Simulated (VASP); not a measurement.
MnSe, 2 atoms in the cell. The typed cell holds 2 atoms: a = 4.115 Å, b = 4.115 Å, c = 4.115 Å, α = 60.00°, β = 60.00°, γ = 60.00°.  The cell isn't the ideal one: atoms moved at random, drawn with an rms of 0.05 Å.

- Program: VASP 6.6.1
- Task: single point
- Functional: PBE
- Potentials or basis: VASP PAW PBE potentials, release 64 (Se, Mn_pv)
- Cutoff: 520 eV
- k mesh: 8 × 8 × 8
- Occupations: fermi-dirac, width 0.05 eV
- Spin: collinear spin, ferromagnetic start
- Starting moments: [0.0, 4.0] μB
- Further INCAR settings: ALGO = Normal; EDIFF = 1e-07; NBANDS = 20

Potentials or basis: VASP PAW PBE potentials, release 64 (Se, Mn_pv).

Launch:

```bash
$ cat potpaw_PBE.64/Se/POTCAR potpaw_PBE.64/Mn_pv/POTCAR > POTCAR
$ mpirun -np 1 vasp_std > vasp.out
```

Hardware: 1 thread of Intel(R) Xeon(R) 6975P-C (Granite Rapids) (shared host).

**Question.** Estimate the wall time of this run.

**Answer.** Wall time 3.3 min on 1 thread of Intel(R) Xeon(R) 6975P-C (Granite Rapids) (shared host), peak memory 0.5 GiB. Counts: scf iterations 18, k points 260.
